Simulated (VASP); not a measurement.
Write the native input for VASP 6.6.1 that does the following.

```yaml
Task: single point
Functional: r2SCAN
Potentials_or_basis: VASP PAW PBE potentials, release 64 (Si)
Cutoff: 520 eV
k_mesh: 7 × 7 × 4
Occupations: fermi-dirac, width 0.1 eV
Spin: no spin polarisation
Dipole_correction: no
Further_INCAR_settings: ALGO = Normal; EDIFF = 1e-06; NBANDS = 16
```

The system is Si.

```
Si
1.0
     3.88173    0.00000    0.00000
    -1.94087    3.36168    0.00000
     0.00000    0.00000    6.41596
Si
4
Direct
  0.33333 0.66667 0.06301
  0.66667 0.33333 0.56301
  0.33333 0.66667 0.43699
  0.66667 0.33333 0.93699
```

This isn't the form of Si at room conditions, which is diamond.

One way to write it, as run:

POSCAR

```
Si
1.0
    3.8817348476      0.0000000000      0.0000000000
   -1.9408679304      3.3616811387      0.0000000000
    0.0000000000      0.0000000000      6.4159555301
Si
4
Direct
    0.3333333333      0.6666666667      0.0630090000
    0.6666666667      0.3333333333      0.5630100000
    0.3333333333      0.6666666667      0.4369910000
    0.6666666667      0.3333333333      0.9369900000
```

INCAR.step1

```
SYSTEM = Si
PREC     = Accurate       ! precision mode
ENCUT    = 520            ! plane-wave cutoff, eV
ISMEAR   = -1             ! smearing method
SIGMA    = 0.1            ! smearing width, eV
LREAL    = .False.        ! projectors in reciprocal space
LASPH    = .True.         ! aspherical terms in the spheres
NELM     = 80             ! most SCF steps
NBANDS   = 16             ! bands
GGA      = PE             ! functional
ALGO     = Normal         ! electronic algorithm
EDIFF    = 1E-4           ! SCF threshold, eV
LWAVE    = .True.         ! write WAVECAR
LCHARG   = .False.        ! write CHGCAR
```

INCAR.step2

```
SYSTEM = Si
PREC     = Accurate       ! precision mode
ENCUT    = 520            ! plane-wave cutoff, eV
EDIFF    = 1E-6           ! SCF threshold, eV
ISMEAR   = -1             ! smearing method
SIGMA    = 0.1            ! smearing width, eV
LREAL    = .False.        ! projectors in reciprocal space
LASPH    = .True.         ! aspherical terms in the spheres
NELM     = 80             ! most SCF steps
ALGO     = Normal         ! electronic algorithm
ISIF     = 2              ! what is computed and relaxed
LWAVE    = .False.        ! write WAVECAR
LCHARG   = .False.        ! write CHGCAR
METAGGA  = R2SCAN         ! meta-GGA
LMIXTAU  = .True.       
NBANDS   = 16             ! bands
ISTART   = 1
```

KPOINTS

```
regular mesh
0
Gamma
  7 7 4
  0 0 0
```

Potentials or basis: VASP PAW PBE potentials, release 64 (Si).

Command:

```bash
$ cat potpaw_PBE.64/Si/POTCAR > POTCAR
$ cp INCAR.step1 INCAR
$ mpirun -np 1 vasp_std > vasp.out
$ cp INCAR.step2 INCAR
$ mpirun -np 1 vasp_std > vasp.out
```

It gave:

```json
{"Pressure": "-3.5 GPa", "Largest force": "0.021 eV/Å", "Band gap on the k mesh": "0.75 eV, indirect (least direct gap 1.26 eV)"}
```

Caveat: the PAW data sets were made with another functional, which shifts forces and pressure a little; an odd mesh through Γ misses points on the zone boundary, where band edges often lie.

Wall time 67 s on 1 thread of Intel(R) Xeon(R) Platinum 8488C (Sapphire Rapids), on a shared host, peak memory 0.2 GiB.
